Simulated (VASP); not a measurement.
# Mg (I4/mmm) in VASP: notebook

The runs below take Mg through single point, relaxation of cell and atoms, with r2SCAN.

Everything below comes from runs of VASP 6.6.1. Logs are shortened: lines on timing, memory, paths and dates and some standing lists are left out, and cuts for length are marked.

### 1 The cell of the first run

The structure is tetragonal, space group I4/mmm (No. 139). Conventional cell: a = 3.638 Å, b = 3.638 Å, c = 3.408 Å, α = 90.00°, β = 90.00°, γ = 90.00°. Mg (site symmetry 4/mmm) has 14 Mg at 3.09 to 3.64 Å within 4.1 Å.

### 2 Single point, r2SCAN

File POSCAR:

```
Mg
1.0
   -1.8191735514      1.8191735514      1.7039894408
    1.8191735514     -1.8191735514      1.7039894408
    1.8191735514      1.8191735514     -1.7039894408
Mg
1
Direct
    0.0000000000      0.0000000000      0.0000000000
```

File INCAR.step1:

```
PREC = Accurate
ENCUT = 520
ISMEAR = 1
SIGMA = 0.15
LREAL = False
LASPH = True
NELM = 100
NBANDS = 7
GGA = PE
ALGO = Normal
EDIFF = 1E-4
LWAVE = True
LCHARG = False
```

File INCAR.step2:

```
PREC = Accurate
ENCUT = 520
EDIFF = 1E-7
ISMEAR = 1
SIGMA = 0.15
LREAL = False
LASPH = True
NELM = 100
ALGO = Normal
ISIF = 2
LWAVE = False
LCHARG = False
METAGGA = R2SCAN
LMIXTAU = True
NBANDS = 7
ISTART = 1
```

File KPOINTS:

```
Automatic mesh
0
Gamma
  16 16 16
```

Potentials or basis: VASP PAW PBE potentials, release 64 (Mg).

Run with:

```console
$ cat potpaw_PBE.64/Mg/POTCAR > POTCAR
$ cp INCAR.step1 INCAR
$ mpirun -np 1 vasp_std > vasp.out
$ cp INCAR.step2 INCAR
$ mpirun -np 1 vasp_std > vasp.out
```

OUTCAR:

```text
PREC = Accurate
   ENCUT = 520
   EDIFF = 1E-7
   ISMEAR = 1
   LREAL = False
   LASPH = True
   NELM = 100
   ISIF = 2
   METAGGA = R2SCAN
   ISTART = 1

 ion  position               nearest neighbor table
   1  0.000  0.000  0.000-

  LATTYP: Found a body centered tetragonal cell.
 ALAT       =     3.6383471028
 C/A-ratio  =     0.9366832755

  Lattice vectors:

 A1 = (  -1.8191735514,   1.8191735514,   1.7039894408)
 A2 = (   1.8191735514,  -1.8191735514,   1.7039894408)
 A3 = (   1.8191735514,   1.8191735514,  -1.7039894408)

Analysis of symmetry for initial positions (statically):
=====================================================================
 Subroutine PRICEL returns:
 Original cell was already a primitive cell.

 Routine SETGRP: Setting up the symmetry group for a
 body centered tetragonal supercell.

 Subroutine GETGRP returns: Found 16 space group operations
 (whereof 16 operations were pure point group operations)
 out of a pool of 16 trial point group operations.

The static configuration has the point symmetry D_4h.

Analysis of symmetry for dynamics (positions and initial velocities):
=====================================================================
 Subroutine PRICEL returns:
 Original cell was already a primitive cell.

 Routine SETGRP: Setting up the symmetry group for a
 body centered tetragonal supercell.

 Subroutine GETGRP returns: Found 16 space group operations
 (whereof 16 operations were pure point group operations)
 out of a pool of 16 trial point group operations.

The dynamic configuration has the point symmetry D_4h.

 Subroutine INISYM returns: Found 16 space group operations
 (whereof 16 operations are pure point group operations),
 and found     1 'primitive' translations

----------------------------------------------------------------------------------------

                                     Primitive cell

  volume of cell :      22.5567

  direct lattice vectors                    reciprocal lattice vectors
    -1.819173551  1.819173551  1.703989441     0.000000000  0.274850082  0.293429048
     1.819173551 -1.819173551  1.703989441     0.274850082  0.000000000  0.293429048
     1.819173551  1.819173551 -1.703989441     0.274850082  0.274850082  0.000000000

  length of vectors
     3.085832924  3.085832924  3.085832924     0.402048721  0.402048721  0.388696714

[... 77 lines left out ...]
   NELM   =    100;   NELMIN=  2; NELMDL=  0     # of ELM steps
   EDIFF  = 0.1E-06   stopping-criterion for ELM
   LREAL  =      F    real-space projection
   EDIFFG = 0.1E-05   stopping-criterion for IOM
   NSW    =      0    number of steps for IOM
   IBRION =     -1    ionic relax: 0-MD 1-quasi-New 2-CG
   NFREE  =      0    steps in history (QN), initial steepest desc. (CG)
   ISIF   =      2    stress and relaxation
   ISYM   =      2    0-nonsym 1-usesym 2-fastsym
   POTIM  = 0.5000    time-step for ionic-motion
   TEBEG  =    0.0;   TEEND  =   0.0 temperature during run
   PSTRESS=    0.0 pullay stress
   NELECT =       2.0000    total number of electrons
   NUPDOWN=      -1.0000    fix difference up-down
   EMIN   =  10.00;   EMAX   =-10.00  energy-range for DOS
   EFERMI =   0.00;   METHOD = LEGACY
   ISMEAR =     1;   SIGMA  =   0.15  broadening in eV -4-tet -1-fermi 0-gaus
   EFERMI_NEDOS =   21; number of points for ismear=-14 and -15
   IALGO  =     38    algorithm
   IMIX   =      4    mixing-type and parameters
     AMIX     =   0.40;   BMIX     =  1.00
     AMIX_MAG =   1.60;   BMIX_MAG =  1.00
  volume/ion in A,a.u.               =      22.56       152.22
  Fermi-wavevector in a.u.,A,eV,Ry     =   0.730006  1.379511  7.250664  0.532909
  Thomas-Fermi vector in A             =   1.821869
   LORBIT       =      0    0 simple, 1 ext, 2 COOP (PROOUT), +10 PAW based schemes
   METAGGA = R2SCAN    functional components
   LHFCALC =     F    Hartree Fock is set to
   AEXX    =    0.0000 exact exchange contribution
   IVDW    =     0    specifies the selected vdW correction
   LEPSILON=     F    determine dielectric tensor
   LRPA    =     F    only Hartree local field effects (RPA)
 non-spin polarized calculation
 Methfessel and Paxton  Order N= 1 SIGMA  =   0.15
  energy-cutoff  :      520.00
  volume of cell :       22.56
 maximum number of plane-waves:       622
   NGX = 11   NGY = 11   NGZ = 11

 number of electron       2.0000000 magnetization

 Free energy of the ion-electron system (eV)
  ---------------------------------------------------
  ext. energy  EPLUGINS =         0.00000000
  ---------------------------------------------------
  free energy    TOTEN  =        -4.11973360 eV

  energy without entropy =       -4.12036267  energy(sigma->0) =       -4.11994329

 E-fermi :   2.8031     XC(G=0):  -9.0964

 val. band max:        2.7859321818   @ k =  -0.4375   0.4375   0.0000
 cond. band min:       2.8035270443   @ k =  -0.3750  -0.3750   0.3125
 fundamental gap:      0.0175948625
 Fermi energy:         2.8031092864

 k-point     1 :       0.0000    0.0000    0.0000
  band No.  band energies     occupation
      1      -4.7233      2.00000
      2      15.8661      0.00000
      3      17.3205      0.00000
      4      17.3205      0.00000
      5      18.1632      0.00000
      6      18.6509      0.00000
      7      18.6509      0.00000
[... 221 lines left out ...]
 k-point    24 :      -0.0625    0.0625    0.0000
  band No.  band energies     occupation
      1      -4.6284      2.00000
      2      14.7553      0.00000
      3      16.8620      0.00000
      4      16.9368      0.00000
      5      17.4033      0.00000
      6      18.6691      0.00000
      7      18.8876      0.00000

 [... further k-points ...]

------------------------ aborting loop because EDIFF is reached ----------------------------------------

  FORCE on cell =-STRESS in cart. coord.  units (eV):
  Direction    XX          YY          ZZ          XY          YZ          ZX
  --------------------------------------------------------------------------------------
  -------------------------------------------------------------------------------------
  Total       -0.0373228     -0.0373228     -0.0390109      0.0000000      0.0000000      0.0000000
  in kB       -2.6510011     -2.6510011     -2.7709027      0.0000000      0.0000000      0.0000000
  external PRESSURE =      -2.6909683 kB  Pullay stress =       0.0000000 kB

 VOLUME and BASIS-vectors are now :
 -----------------------------------------------------------------------------
  energy-cutoff  :      520.00
  volume of cell :       22.56
      direct lattice vectors                 reciprocal lattice vectors
    -1.819173551  1.819173551  1.703989441     0.000000000  0.274850082  0.293429048
     1.819173551 -1.819173551  1.703989441     0.274850082  0.000000000  0.293429048
     1.819173551  1.819173551 -1.703989441     0.274850082  0.274850082  0.000000000

 POSITION                                       TOTAL-FORCE (eV/Angst)
 -----------------------------------------------------------------------------------
      0.00000      0.00000      0.00000         0.000000      0.000000      0.000000
 -----------------------------------------------------------------------------------
    total drift:                                0.000000     -0.000000      0.000000

  FREE ENERGIE OF THE ION-ELECTRON SYSTEM (eV)
  ---------------------------------------------------
  free  energy   TOTEN  =        -4.1197335983 eV

  energy  without entropy=       -4.1203626745  energy(sigma->0) =       -4.11994329
```

Run time: 73 s. Hardware: 1 thread of AMD EPYC 9R45 (Zen 5), shared host; peak memory 0.16 GiB.

Results:

* Free energy: -4.1197 eV
* Pressure: -0.3 GPa
* Band gap on the k mesh: zero (bands 1 and 2 overlap by 4.82 eV)

Levels at points of the mesh, in eV from the Fermi level:
```tsv
k point	band 1	band 2	band 3	band 4
(0.00, 0.00, 0.00)	-7.53	13.06	14.52	14.52
(0.50, 0.00, 0.00)	-1.63	-0.73	8.80	9.82
(0.50, 0.50, 0.00)	-1.96	-1.22	10.06	11.02
(0.50, 0.50, 0.50)	3.60	3.60	3.76	4.34
```

Caveat: the PAW data sets were made with another functional, which shifts forces and pressure a little.

### 3 Relaxation of cell and atoms, r2SCAN

File POSCAR:

```
Mg
1.0
   -1.8204911354      1.8204911354      1.7028124203
    1.8204911354     -1.8204911354      1.7028124203
    1.8204911354      1.8204911354     -1.7028124203
Mg
1
Direct
    0.0000000000      0.0000000000      0.0000000000
```

File INCAR.step1:

```
  ALGO = Normal
  EDIFF = 1E-4
  ENCUT = 600
  GGA = PE
  ISMEAR = 1
  LASPH = T
  LCHARG = F
  LREAL = F
  LWAVE = T
  NELM = 60
  PREC = Accurate
  SIGMA = 0.15
```

File INCAR.step2:

```
  ALGO = Normal
  EDIFF = 1E-7
  EDIFFG = -0.001
  ENCUT = 600
  IBRION = 2
  ISIF = 3
  ISMEAR = 1
  ISTART = 1
  LASPH = T
  LCHARG = F
  LMIXTAU = T
  LREAL = F
  LWAVE = F
  METAGGA = R2SCAN
  NELM = 60
  NSW = 80
  PREC = Accurate
  SIGMA = 0.15
```

File KPOINTS:

```
k-points
0
Gamma
  16 16 16
```

Potentials or basis: VASP PAW PBE potentials, release 64 (Mg).

Run with:

```console
$ cat potpaw_PBE.64/Mg/POTCAR > POTCAR
$ cp INCAR.step1 INCAR
$ mpirun -np 1 vasp_std > vasp.out
$ cp INCAR.step2 INCAR
$ mpirun -np 1 vasp_std > vasp.out
```

OUTCAR:

```text
EDIFF = 1E-7
   EDIFFG = -0.001
   ENCUT = 600
   IBRION = 2
   ISIF = 3
   ISMEAR = 1
   ISTART = 1
   LASPH = T
   LREAL = F
   METAGGA = R2SCAN
   NELM = 60
   NSW = 80
   PREC = Accurate

 ion  position               nearest neighbor table
   1  0.000  0.000  0.000-

  LATTYP: Found a body centered tetragonal cell.
 ALAT       =     3.6409822708
 C/A-ratio  =     0.9353588091

  Lattice vectors:

 A1 = (  -1.8204911354,   1.8204911354,   1.7028124203)
 A2 = (   1.8204911354,  -1.8204911354,   1.7028124203)
 A3 = (   1.8204911354,   1.8204911354,  -1.7028124203)

Analysis of symmetry for initial positions (statically):
=====================================================================
 Subroutine PRICEL returns:
 Original cell was already a primitive cell.

 Routine SETGRP: Setting up the symmetry group for a
 body centered tetragonal supercell.

 Subroutine GETGRP returns: Found 16 space group operations
 (whereof 16 operations were pure point group operations)
 out of a pool of 16 trial point group operations.

The static configuration has the point symmetry D_4h.

Analysis of symmetry for dynamics (positions and initial velocities):
=====================================================================
 Subroutine PRICEL returns:
 Original cell was already a primitive cell.

 Routine SETGRP: Setting up the symmetry group for a
 body centered tetragonal supercell.

 Subroutine GETGRP returns: Found 16 space group operations
 (whereof 16 operations were pure point group operations)
 out of a pool of 16 trial point group operations.

The dynamic configuration has the point symmetry D_4h.

 Subroutine INISYM returns: Found 16 space group operations
 (whereof 16 operations are pure point group operations),
 and found     1 'primitive' translations

----------------------------------------------------------------------------------------
[... 121 lines left out ...]
   LRPA    =     F    only Hartree local field effects (RPA)
 conjugate gradient relaxation of ions
 non-spin polarized calculation
 Methfessel and Paxton  Order N= 1 SIGMA  =   0.15
  energy-cutoff  :      600.00
  volume of cell :       22.57
 maximum number of plane-waves:       770
 NGX is ok and might be reduce to    28
   NGX = 13   NGY = 13   NGZ = 13

--------------------------------------- Ionic step        1  -------------------------------------------

 number of electron       2.0000000 magnetization

 Free energy of the ion-electron system (eV)
  ---------------------------------------------------
  ext. energy  EPLUGINS =         0.00000000
  ---------------------------------------------------
  free energy    TOTEN  =        -4.11986024 eV

  energy without entropy =       -4.12053910  energy(sigma->0) =       -4.12008652

------------------------ aborting loop because EDIFF is reached ----------------------------------------

  FORCE on cell =-STRESS in cart. coord.  units (eV):
  Direction    XX          YY          ZZ          XY          YZ          ZX
  --------------------------------------------------------------------------------------
  -------------------------------------------------------------------------------------
  Total       -0.0424609     -0.0424609     -0.0388440      0.0000000      0.0000000      0.0000000
  in kB       -3.0136686     -3.0136686     -2.7569615      0.0000000      0.0000000      0.0000000
  external PRESSURE =      -2.9280996 kB  Pullay stress =       0.0000000 kB
[... 232 lines left out ...]
--------------------------------------- Ionic step        8  -------------------------------------------

 number of electron       2.0000000 magnetization

 Free energy of the ion-electron system (eV)
  ---------------------------------------------------
  ext. energy  EPLUGINS =         0.00000000
  ---------------------------------------------------
  free energy    TOTEN  =        -4.12002529 eV

  energy without entropy =       -4.12064601  energy(sigma->0) =       -4.12023220

 E-fermi :   2.8390     XC(G=0):  -9.1192

 val. band max:        2.8364943445   @ k =  -0.3750  -0.3750   0.3125
 cond. band min:       2.8507887905   @ k =   0.3125   0.2500   0.1250
 fundamental gap:      0.0142944460
 Fermi energy:         2.8390070109

 k-point     1 :       0.0000    0.0000    0.0000
  band No.  band energies     occupation
      1      -4.7176      2.00000
      2      15.9508      0.00000
      3      17.4065      0.00000
      4      17.4065      0.00000
      5      18.2562      0.00000
[... 177 lines left out ...]
 k-point    24 :      -0.0625    0.0625    0.0000
  band No.  band energies     occupation
      1      -4.6224      2.00000
      2      14.8400      0.00000
      3      16.9452      0.00000
      4      17.0276      0.00000
      5      17.4934      0.00000

 [... further k-points ...]

------------------------ aborting loop because EDIFF is reached ----------------------------------------

  FORCE on cell =-STRESS in cart. coord.  units (eV):
  Direction    XX          YY          ZZ          XY          YZ          ZX
  --------------------------------------------------------------------------------------
  -------------------------------------------------------------------------------------
  Total        0.0007641      0.0007641      0.0008849      0.0000000      0.0000000      0.0000000
  in kB        0.0546502      0.0546502      0.0632959      0.0000000      0.0000000      0.0000000
  external PRESSURE =       0.0575321 kB  Pullay stress =       0.0000000 kB
[... 16 lines left out ...]
  FREE ENERGIE OF THE ION-ELECTRON SYSTEM (eV)
  ---------------------------------------------------
  free  energy   TOTEN  =        -4.1200252944 eV

  energy  without entropy=       -4.1206460113  energy(sigma->0) =       -4.12023220

 reached required accuracy - stopping structural energy minimisation
```

OSZICAR.step1:

```text
N       E                     dE             d eps       ncg     rms          rms(c)
DAV:   1    -0.466814535204E+00   -0.46681E+00   -0.81742E+02  3685   0.304E+02
DAV:   2    -0.148027265194E+01   -0.10135E+01   -0.96786E+00  4330   0.172E+01
DAV:   3    -0.148571620356E+01   -0.54436E-02   -0.54293E-02  4780   0.154E+00
DAV:   4    -0.148572799327E+01   -0.11790E-04   -0.11789E-04  4835   0.532E-02
DAV:   5    -0.148572803283E+01   -0.39565E-07   -0.39450E-07  4695   0.209E-03    0.675E-01
DAV:   6    -0.148175757535E+01    0.39705E-02   -0.29169E-04  4150   0.176E-01    0.432E-01
DAV:   7    -0.147739748527E+01    0.43601E-02   -0.13260E-03  3780   0.311E-01    0.246E-02
DAV:   8    -0.147740492950E+01   -0.74442E-05   -0.72257E-06  2970   0.228E-02
   1 F= -.14774049E+01 E0= -.14775361E+01  d E =0.393619E-03
```

Run time: 6.5 min. Hardware: 1 thread of AMD EPYC 9R45 (Zen 5), shared host; peak memory 0.19 GiB.

What came out:

```
Free energy                           : -4.1200 eV
Relaxed volume                        : 22.40 Å³/atom
Relaxed cell                          : a = 3.079 Å, b = 3.079 Å, c = 3.079 Å, α = 107.76°, β = 107.76°, γ = 112.95°
Space group after relaxing (to 0.1 Å) : I4/mmm (No. 139)
Energy gained by relaxing             : 0.2 meV/atom
Ionic steps                           : 8
Pressure after relaxing               : 0.0 GPa
Band gap on the k mesh                : zero (bands 1 and 2 overlap by 4.84 eV)
```

Step by step:
| step | energy change (eV) | largest force (eV/Å) | pressure (GPa) | volume (Å³) |
| --- | --- | --- | --- | --- |
| 1 | 0.0000 | 0.0000 | -0.29 | 22.57 |
| 2 | -0.0002 | 0.0000 | -0.06 | 22.44 |
| 3 | -0.0002 | 0.0000 | -0.01 | 22.41 |
| 4 | -0.0002 | 0.0000 | 0.00 | 22.40 |
| 5 | -0.0002 | 0.0000 | 0.00 | 22.40 |
| 6 | -0.0002 | 0.0000 | 0.01 | 22.40 |
| 7 | -0.0002 | 0.0000 | 0.01 | 22.40 |
| 8 | -0.0002 | 0.0000 | 0.01 | 22.40 |

Final structure:
```cif
data_structure
_symmetry_space_group_name_H-M 'P 1'
_symmetry_Int_Tables_number 1
_cell_length_a 3.0787
_cell_length_b 3.0787
_cell_length_c 3.0787
_cell_angle_alpha 107.760
_cell_angle_beta 107.760
_cell_angle_gamma 112.951
_cell_volume 22.40
loop_
_atom_site_label
_atom_site_type_symbol
_atom_site_fract_x
_atom_site_fract_y
_atom_site_fract_z
_atom_site_occupancy
Mg1 Mg 0.00000 0.00000 0.00000 1
```

Caveat: the PAW data sets were made with another functional, which shifts forces and pressure a little.
